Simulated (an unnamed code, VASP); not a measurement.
# Rh (Rhodium) in two plane-wave programs

One calculation is typed for both programs; each brings its own data sets. How far apart do they land? The cell is taken from a series of runs on this material, whose earlier steps may have relaxed, scaled, displaced or heated it; both programs get it as it stands.

Calculated with the unnamed code; plane waves, with VASP 6.6.1 beside it; LDA.

**1. The structure**

Symmetry: Fm-3m, No. 225, cubic system. Conventional cell: a = 3.754 Å, b = 3.754 Å, c = 3.754 Å, α = 90.00°, β = 90.00°, γ = 90.00°. Nearest to Rh lie 12 Rh at 2.65 Å.

Coordinates:

```cif
data_structure
_symmetry_space_group_name_H-M 'P 1'
_symmetry_Int_Tables_number 1
_cell_length_a 2.6543
_cell_length_b 2.6543
_cell_length_c 2.6543
_cell_angle_alpha 60.000
_cell_angle_beta 60.000
_cell_angle_gamma 60.000
_cell_volume 13.22
loop_
_atom_site_label
_atom_site_type_symbol
_atom_site_fract_x
_atom_site_fract_y
_atom_site_fract_z
_atom_site_occupancy
Rh1 Rh 0.00000 0.00000 0.00000 1
```

**2. VASP: relaxation of cell and atoms, LDA**

The relaxed volume is the usual yardstick between codes: in a stiff, nearly cubic crystal its relative difference is about their pressure difference at one cell divided by the bulk modulus.

Lines of VASP's logs that name or quote its potential files are left out.

Contents of INCAR:

```
SYSTEM = Rh
PREC = Accurate
ENCUT = 500
EDIFF = 1E-07
NELM = 120
ISMEAR = 1
SIGMA = 0.2
LREAL = .FALSE.
ALGO = Normal
GGA = PW92
NBANDS = 13
LASPH = .TRUE.
LORBIT = 11
LWAVE = .FALSE.
LCHARG = .FALSE.
ISIF = 3
IBRION = 2
NSW = 80
EDIFFG = -0.005
GGA_COMPAT = .FALSE.
NELMIN = 4
```

Contents of POSCAR:

```
Rh
1.0
    0.0000000000      1.8768450000      1.8768450000
    1.8768450000      0.0000000000      1.8768450000
    1.8768450000      1.8768450000      0.0000000000
Rh
1
Direct
    0.0000000000      0.0000000000      0.0000000000
```

Contents of KPOINTS:

```
Automatic mesh
0
Gamma
20 20 20
0 0 0
```

PAW data sets: Rh_pv (LDA family, release 64).

The run is started by

```bash
> mpirun -np 1 vasp_std
```

Numbers of over 12 decimals in the logs are rounded to 6 here.

The log of the run:

```text
[banner, memory and clock lines left out]
running    1 mpi-ranks, on    1 nodes
 distrk:  each k-point on    1 cores,    1 groups
 distr:  one band on    1 cores,    1 groups

 POSCAR found type information on POSCAR Rh
 POSCAR found :  1 types and       1 ions
|                                                                             |
|               ----> ADVICE to this user running VASP <----                  |
|                                                                             |
|     You enforced a specific xc type in the INCAR file but a different       |
|     [... a line on the potential file left out ...]
|     I HOPE YOU KNOW WHAT YOU ARE DOING!                                     |
|                                                                             |

 LDA part: xc-table for (Slater(with rela. corr.)+PW92), standard interpolation
 POSCAR, INCAR and KPOINTS ok, starting setup
 FFT: planning ... GRIDC
 FFT: planning ... GRID_SOFT
 FFT: planning ... GRID
 WAVECAR not read
 entering main loop
       N       E                     dE             d eps       ncg     rms          rms(c)
DAV:   1     0.114266153214E+03    0.11427E+03   -0.87579E+03  6701   0.120E+03
DAV:   2    -0.779296564546E+01   -0.12206E+03   -0.11688E+03  7061   0.351E+02
DAV:   3    -0.923455022481E+01   -0.14416E+01   -0.14392E+01  7871   0.426E+01
DAV:   4    -0.924097450715E+01   -0.64243E-02   -0.64235E-02  7841   0.291E+00
DAV:   5    -0.924104834270E+01   -0.73836E-04   -0.73826E-04  8058   0.276E-01    0.116E+01
DAV:   6    -0.870464150454E+01    0.53641E+00   -0.90711E-01  7661   0.139E+01    0.412E+00
DAV:   7    -0.868512714263E+01    0.19514E-01   -0.63632E-02  8156   0.213E+00    0.178E+00
DAV:   8    -0.868001380709E+01    0.51133E-02   -0.78606E-03  7316   0.129E+00    0.139E-01
DAV:   9    -0.867980530256E+01    0.20850E-03   -0.52828E-04  7781   0.340E-01    0.291E-02
DAV:  10    -0.867981233813E+01   -0.70356E-05   -0.40177E-06  7776   0.225E-02    0.883E-03
DAV:  11    -0.867981149474E+01    0.84340E-06   -0.20226E-06  7941   0.197E-02    0.652E-04
DAV:  12    -0.867981149768E+01   -0.29445E-08   -0.13839E-08  4833   0.158E-03
   1 F= -.86798115E+01 E0= -.86804030E+01  d E =-.867981E+01
 curvature:   0.00 expect dE= 0.000E+00 dE for cont linesearch  0.000E+00
 trial: gam= 0.00000 g(F)=  0.188E-62 g(S)=  0.380E-03 ort = 0.000E+00 (trialstep = 0.100E+01)
 search vector abs. value=  0.380E-03
 bond charge predicted
       N       E                     dE             d eps       ncg     rms          rms(c)
DAV:   1    -0.869602284301E+01   -0.16211E-01   -0.22095E-01  6726   0.714E+00    0.924E-01
DAV:   2    -0.867960094426E+01    0.16422E-01   -0.34115E-02  6726   0.260E+00    0.166E-01
DAV:   3    -0.867945570198E+01    0.14524E-03   -0.40790E-04  7196   0.252E-01    0.914E-02
DAV:   4    -0.867947541416E+01   -0.19712E-04   -0.10610E-04  6901   0.119E-01    0.578E-03
DAV:   5    -0.867947541289E+01    0.12647E-08   -0.19864E-06  8411   0.195E-02    0.326E-03
DAV:   6    -0.867947501067E+01    0.40222E-06   -0.95817E-08  5296   0.444E-03    0.520E-04
DAV:   7    -0.867947500950E+01    0.11764E-08   -0.34158E-09  3663   0.834E-04
   2 F= -.86794750E+01 E0= -.86800815E+01  d E =0.336488E-03
 trial-energy change:    0.000336  1 .order    0.000334   -0.000380    0.001049
 step:   0.2642(harm=  0.2659)  dis= 0.00000  next Energy=    -8.679862 (dE=-0.501E-04)
 bond charge predicted
       N       E                     dE             d eps       ncg     rms          rms(c)
DAV:   1    -0.868880637961E+01   -0.93314E-02   -0.11894E-01  6756   0.522E+00    0.701E-01
DAV:   2    -0.867993528021E+01    0.88711E-02   -0.18329E-02  6736   0.191E+00    0.113E-01
DAV:   3    -0.867985128725E+01    0.83993E-04   -0.22443E-04  7241   0.188E-01    0.643E-02
DAV:   4    -0.867986206767E+01   -0.10780E-04   -0.59091E-05  6891   0.883E-02    0.435E-03
DAV:   5    -0.867986178602E+01    0.28165E-06   -0.11038E-06  8341   0.147E-02    0.219E-03
DAV:   6    -0.867986157905E+01    0.20697E-06   -0.43033E-08  4523   0.297E-03    0.262E-04
DAV:   7    -0.867986157725E+01    0.17994E-08   -0.36372E-09  3543   0.881E-04
   3 F= -.86798616E+01 E0= -.86804570E+01  d E =-.500796E-04
 curvature:  -0.13 expect dE=-0.385E-11 dE for cont linesearch -0.385E-11
 trial: gam=-0.00028 g(F)=  0.489E-68 g(S)=  0.290E-10 ort = 0.105E-06 (trialstep = 0.853E+00)
 search vector abs. value=  0.100E-09
 reached required accuracy - stopping structural energy minimisation
```

Parts of OUTCAR (step 2):

```text
ion  position               nearest neighbor table
   1  0.000  0.000  0.000-

  LATTYP: Found a face centered cubic cell.
 ALAT       =     3.7536900000

 Subroutine GETGRP returns: Found 48 space group operations
 (whereof 48 operations were pure point group operations)

The static configuration has the point symmetry O_h .

 Found    256 irreducible k-points:

   k-points           NKPTS =    256   k-points in BZ     NKDIM =    256   number of bands    NBANDS=     13

   dimension x,y,z NGX =    20 NGY =   20 NGZ =   20
   dimension x,y,z NGXF=    40 NGYF=   40 NGZF=   40

   ENCUT  =  500.0 eV  36.75 Ry    6.06 a.u.   4.84  4.84  4.84*2*pi/ulx,y,z

   NELECT =      15.0000    total number of electrons

 k-points in reciprocal lattice and weights: Automatic mesh
   0.00000000  0.00000000  0.00000000       0.000
   0.05000000  0.00000000  0.00000000       0.001
   0.10000000  0.00000000  0.00000000       0.001
   0.15000000  0.00000000  0.00000000       0.001
   0.20000000  0.00000000  0.00000000       0.001
   0.25000000  0.00000000  0.00000000       0.001
   0.30000000  0.00000000  0.00000000       0.001
   0.35000000  0.00000000  0.00000000       0.001
   0.40000000  0.00000000  0.00000000       0.001
[...]
-0.30000000  0.50000000  0.20000000       0.002
  -0.25000000  0.50000000  0.25000000       0.001

 average (electrostatic) potential at core
       1 -70.4798

 E-fermi :  12.4080

 k-point     1 :       0.0000    0.0000    0.0000
  band No.  band energies     occupation
    ...
      5       9.1122      2.00000
      6       9.1122      2.00000
      7       9.1122      2.00000
      8      11.3657      2.00000
      9      11.3657      2.00000
     10      28.3223      0.00000
     11      32.6550      0.00000
     12      33.9425      0.00000
     13      33.9425      0.00000

 k-point     2 :       0.0500    0.0000    0.0000
  band No.  band energies     occupation
    ...
      5       9.0636      2.00000
      6       9.1545      2.00000
      7       9.1545      2.00000
      8      11.3409      2.00000
      9      11.3409      2.00000
     10      28.4821      0.00000
     11      32.6542      0.00000
     12      33.3718      0.00000
     13      34.1011      0.00000

 k-point     3 :       0.1000    0.0000    0.0000
  band No.  band energies     occupation
    ...
      5       8.9378      2.00000
      6       9.2685      2.00000
      7       9.2685      2.00000
      8      11.2829      2.00000
      9      11.2829      2.00000
     10      28.9232      0.00000
     11      32.1178      0.00000
     12      32.6582      0.00000
     13      34.5651      0.00000

  Total        0.0000141      0.0000141      0.0000141      0.0000000      0.0000000      0.0000000
  in kB        0.0017112      0.0017112      0.0017112      0.0000000      0.0000000      0.0000000
  external PRESSURE =       0.0017112 kB  Pullay stress =       0.0000000 kB

  energy-cutoff  :      500.00
  volume of cell :       13.25
      direct lattice vectors                 reciprocal lattice vectors
     0.000000000  1.878070458  1.878070458    -0.266230693  0.266230693  0.266230693
     1.878070458  0.000000000  1.878070458     0.266230693 -0.266230693  0.266230693
     1.878070458  1.878070458  0.000000000     0.266230693  0.266230693 -0.266230693

 POSITION                                       TOTAL-FORCE (eV/Angst)
 -----------------------------------------------------------------------------------
      0.00000      0.00000      0.00000         0.000000      0.000000     -0.000000
 -----------------------------------------------------------------------------------
    total drift:                                0.000000     -0.000000      0.000000

  FREE ENERGIE OF THE ION-ELECTRON SYSTEM (eV)
  ---------------------------------------------------
  free  energy   TOTEN  =        -8.6798615772 eV

  energy  without entropy=       -8.6816478703  energy(sigma->0) =       -8.68045701

 reached required accuracy - stopping structural energy minimisation

 total charge
# of ion       s       p       d       tot
------------------------------------------
    1        0.431   6.328   7.100  13.858

[... 3 further parts left out ...]
```

CONTCAR:

```
Rh
   1.00000000000000
     0.0000000000000000    1.8780704576133900    1.8780704576133900
     1.8780704576133900    0.0000000000000000    1.8780704576133900
     1.8780704576133900    1.8780704576133900    0.0000000000000000
  Rh
     1
Direct
     0.0000000000000000    0.0000000000000000    0.0000000000000000
```

The run keeps the 48 symmetry operations of its start, so it cannot find a distortion of lower symmetry.

**3. The unnamed code: relaxation of cell and atoms, LDA**

The unnamed code runs on its default PAW (the set named soft_2) files.

The same cell, functional (in two slightly different forms), mesh and smearing now go to the unnamed code, which takes its cutoff from its data sets.

Contents of input.yaml:

```yaml
crystal:
  lattice:
    - [0.0, 1.8768447066, 1.8768447066]
    - [1.8768447066, 0.0, 1.8768447066]
    - [1.8768447066, 1.8768447066, 0.0]
  atoms:
    - { symbol: Rh, position: [0.0, 0.0, 0.0] }
kpoints:
  mp_grid: { grid: [20, 20, 20] }
hamiltonian:
  xc: lda
scf:
  occupations: { method: methfessel_paxton, width: 0.2 }
output:
  forces: true
  stress: true
  eigenvalues: true
relax:
  adjacent_minimum: "off"
  f_tol: 0.001
  max_steps: 60
  cell: { stress_tol: 0.01 }
```

The run is started by

```bash
> dft run input.yaml --threads 4 --pin off --max-ram 8192MiB --backend cpu --events-out ev --progress --plain --runs-dir out
```

The log of the run:

```text
Engine: dft, aarch64-unknown-linux-gnu
Pseudopotentials: kind: paw
Pseudopotential: Rh, paw, valence charge 17, recommended cutoff 420 eV (normal), Rh.paw
Functional definition: SPW92
  exchange = slater_x
  correlation = pw_c
Crystal: 1 atoms, lattice volume = 13.223 Å³
Basis set: ecut = 420 eV, 259 PW (Γ)
Bands: 13, of which v1, the nominal top of the filled ones, is band 9 counted from 1 (8 counted from 0)
Symmetry: 48 space group operations
Space group: Fm-3m (ITA 225), of the structure as read, at distance tolerance 2.4e-5 Å
k-points: 256 of 8000
Non-local potential: Rh, projectors of the file, l = 0: 3, l = 1: 2, l = 2: 2, l = 3: 1
PAW form: soft (Blöchl's): semilocal exchange-correlation on the pseudo side does not see the compensation charge
PAW frozen core: Rh, regenerated for the run's functional, and the local potential with it (the file was generated under x = pbe(κ = 0.804, μ = 0.219515), c = pbe(β = 0.066725))
PAW one-centre angular grid: Rh, 590 points (default); XC on 64 Gauss nodes
Initial density: superposition of atomic densities (neutral atoms: chi_scale 0, normalization atom), corrected by the library's trained network
Initial wavefunctions: pseudopotential atomic-orbital guess
Functional: x = slater, c = lda
SCF iter   1: F=—  HF=-6278.651881 eV  |F-HF|=—  |Δ(HF+E_count)|=         —  Δρ=1.05e-2  dr2=8.15e-3  ethr=1.77e-3  ⟨swp⟩=4.5  Hψ=17579  notcnv=0
preconditioner: auto → none  [metal: Δε(μ)=0.008 eV  Ē_g=14.393 eV  σ=0.200 eV  W_gap=0.03  n_scr=0 (ndim 8)  ℏωp=30.6 eV  f_vac=0.000  D(μ)=1.09/eV (n_scr^D=14)]
SCF iter   2: F=—  HF=-6278.649788 eV  |F-HF|=—  |Δ(HF+E_count)|=   2.09e-3  S|Δr|=    0.00e0  Δρ=4.71e-3  dr2=1.07e-3  ethr=4.79e-5  ⟨swp⟩=2.5  Hψ=6723  notcnv=0
SCF iter   3: F=—  HF=-6278.649532 eV  |F-HF|=—  |Δ(HF+E_count)|=   2.56e-4  S|Δr|=    0.00e0  Δρ=2.39e-3  dr2=1.29e-4  ethr=6.28e-6  ⟨swp⟩=2.6  Hψ=5089  notcnv=0
SCF iter   4: F=—  HF=-6278.649510 eV  |F-HF|=—  |Δ(HF+E_count)|=   2.14e-5  S|Δr|=    0.00e0  Δρ=1.10e-4  dr2=3.82e-7  ethr=7.56e-7  ⟨swp⟩=2.0  Hψ=3580  notcnv=0
SCF iter   5: F=—  HF=-6278.649511 eV  |F-HF|=—  |Δ(HF+E_count)|=   5.34e-7  S|Δr|=    0.00e0  Δρ=4.52e-5  dr2=5.27e-8  ethr=5.88e-10  ⟨swp⟩=5.2  Hψ=15480  notcnv=0
SCF iter   6: F=-6278.649511 eV  HF=-6278.649511 eV  |F-HF|=3.79e-10  |Δ(HF+E_count)|=   1.83e-8  S|Δr|=    0.00e0  Δρ=5.28e-6  dr2=6.70e-10  ethr=3.10e-10  ⟨swp⟩=2.7  Hψ=10338  notcnv=0
SCF 1 converged in 6 iterations: F = -6278.649511 eV  dr2 = 6.70e-10
  greatest PAW one-centre occupation: 1.000 electrons in one spin orbital (limit 2), on the Rh atom at site 0 (counted from 0), in its partial waves of l = 0
relax step   1: F+E_penalty+E_count = -6278.64951083 eV  Δ(F+E_penalty+E_count) = +0.000e0 eV  max|allowed force component| = 0.000e0 eV/Å  Δτ_max = 0.0000 Å  P = -0.090 GPa  Ω = 13.223 Å³  (6 SCF iters, dr2 threshold 1.00e-7 eV, accepted)
[...]
relax step   2: F+E_penalty+E_count = -6278.64951537 eV  Δ(F+E_penalty+E_count) = -4.539e-6 eV  max|allowed force component| = 0.000e0 eV/Å  Δτ_max = 0.0000 Å  P = +0.068 GPa  Ω = 13.216 Å³  energy of the carried Pulay correction = +4.103e-6 eV  (3 SCF iters, dr2 threshold 2.01e-8 eV, accepted)
[...]
relax step   3: F+E_penalty+E_count = -6278.64951420 eV  Δ(F+E_penalty+E_count) = +1.173e-6 eV  max|allowed force component| = 0.000e0 eV/Å  Δτ_max = 0.0000 Å  P = +0.000 GPa  Ω = 13.219 Å³  energy of the carried Pulay correction = +2.327e-6 eV  (2 SCF iters, dr2 threshold 1.17e-8 eV, accepted)
[...]
relax step   4: F+E_penalty+E_count = -6278.64951296 eV  Δ(F+E_penalty+E_count) = +1.235e-6 eV  max|allowed force component| = 0.000e0 eV/Å  Δτ_max = 0.0000 Å  P = -0.000 GPa  Ω = 13.219 Å³  stress off target by 2.99e-4 GPa  SCF on the basis re-selected at this cell (its energy is not comparable with the rows above)  (4 SCF iters)
basis re-selected at this cell: Δ(F+E_penalty+E_count) = +1.235e-6 eV, ΔP = -0.000 GPa vs the last step (what re-selecting the basis moved, of the pressure what is left beyond the Pulay correction that the steps carried, after the strain that the cell walked since its last selection, with what the two solves' SCF thresholds leave and, on support functions, any second-order correction that the steps lacked; it is no measure of the basis error at this ecutwfc). This SCF's stress stands 2.99e-4 GPa from its target on what of the cell is left free (relax.cell.stress_tol is 1.00e-2 GPa) and its largest allowed force component is 0.00e0 eV/Å (relax.f_tol is 1.00e-3 eV/Å): [rest of the remark cut]
SCF converged after 4 iterations
Stability not checked: this state was not tested for a lower state beside it, because cold or Methfessel-Paxton smearing, or corrected tetrahedra, fill the levels in a way that the test cannot read (fill_not_monotonic; see scf.lower_state_search)
Free energy (F): -6278.649513 eV
Harris-Foulkes:  -6278.649513 eV  (|F-HF|=0.00e0)
Internal energy: -6278.651283 eV  (E = F + TS)
E sigma→0 (E₀):  -6278.649956 eV
Entropy (-TS):   0.001770 eV (1.770 meV/atom)
Fermi energy:    23.223931 eV
--- Per-component energies (eV) ---
  E_band       = -73.089288
  E_kinetic    = 574.790594
  E_local      = -1519.840691  (includes V_loc(G=0)·N_el)
  E_nonlocal   = 360.198252
  E_hartree    = 532.383474
  E_xc         = -221.241795
  E_vxc        = -278.980741  (∫ρ·V_xc dr)
  E_paw        = -3463.841019  (= ΣΔE_a)
  E_vpaw       = -274.024365  (= ΣTr[D̂ρ^β])
  E_aug_tail   = 0.000724  (compensation charges beyond the density's cutoff)
  E_ewald      = -2541.723303
  E_core_change = 0.622482  (= ΣΔE_core)
  E_smearing   = 0.001770  (= −TS)
  E_closure    = 0.000000  (closes the sum)
  Σ components = -6278.649513   (vs F -6278.649513, Δ=0.00e0)
--- Forces (eV/Å), atoms counted from 1 ---
  atom   1  Rh    -0.00000000    -0.00000000    -0.00000000
  max |Σ_I F_I| component: 1.97e-31 eV/Å
--- Stress (GPa, compression-positive) ---
       -0.000299      -0.000000      -0.000000
       -0.000000      -0.000299      -0.000000
       -0.000000      -0.000000      -0.000299
  P = ⅓ Tr σ = -0.0003 GPa (-0.003 kbar)
--- Band table (eV; the first three rows and the last of 256) ---
  k-point 0: bands = [... 5 lower, 19.9173, 19.9173, 19.9173, 22.1758, 22.1758, 38.9559, 44.4474, 44.4474]
  k-point 1: bands = [... 5 lower, 19.8688, 19.9598, 19.9598, 22.1510, 22.1510, 39.1133, 43.9132, 44.6027]
  k-point 2: bands = [... 5 lower, 19.7430, 20.0745, 20.0745, 22.0932, 22.0932, 39.5488, 42.7222, 45.0604]
  k-point 255: bands = [... 5 lower, 19.1610, 19.1610, 21.9294, 24.2905, 33.0763, 33.0763, 34.6685, 36.2783]
--- Relaxed structure (3 steps of the walk, 3 accepted, 1 SCFs on fresh bases) ---
  F+E_penalty+E_count = -6278.64951296 eV   max|allowed force component| = 0.000e0 eV/Å   (the final SCF, on the basis selected at the relaxed cell)
  cell:  # Å, volume = 13.2188 Å³
    - [0, 1.876669, 1.876669]
    - [1.876669, 0, 1.876669]
    - [1.876669, 1.876669, 0]
  atoms:
    - { symbol: Rh, position: [0.0, 0.0, 0.0] }
```

Wall time 5.2 s (4 threads of Arm Neoverse V1, shared host); peak memory 0.33 GiB.

Reading the cycles: dr2 is the Hartree energy of the density residual (eV), the measure of convergence; HF is the Harris–Foulkes estimate of the energy, which meets the free energy F at convergence.

**4. Side by side**

Known differences besides the potentials themselves: the data sets hold 17 valence electrons in the unnamed code (on its default PAW (the set named soft_2) files) and 15 in VASP; the cutoff is 420 eV in the unnamed code and 500 eV in VASP; VASP's log shows a relativistic correction to its local exchange, the unnamed code's none; the unnamed code adds a Pulay correction to the stress that steers its cell, VASP none. Total energies have different zeros and are not compared.

The two programs side by side:

```tsv
quantity	unnamed code	VASP	difference
volume (Å³)	13.22	13.25	-0.22 %
edge a after relaxation, in the typed setting (Å)	2.654	2.656	-0.08 %
```

**5. Results**

```yaml
difference_in_volume_relaxation_of_cell_and_atoms_lda: -0.22 %
```

What this shows: The difference in volume is -0.22 % (relaxation of cell and atoms, LDA), within the 1.2 % picked in this series as the mark of a large difference, as far as the stopping tolerances let one tell. The data sets hold unlike numbers of valence electrons (17 in the unnamed code and 15 in VASP), so part of the differences may come from the potentials. How closely two codes agree says nothing of how well the functional describes the real material.

[Lines on the potential files, build, host, timing and source positions are cut from VASP's logs without a mark.]

[Logs are printed without paths, hosts, clocks, repeated set-up lines and the standing remarks that a program may print on its own settings, such as how far it seeks lower states.]

[Hosts, paths, dates, database ids (printed as entryN), source tags and the programs' standing remarks are cut or masked in the printed files.]

[VASP runs that did not converge can be left out without a line of their own.]
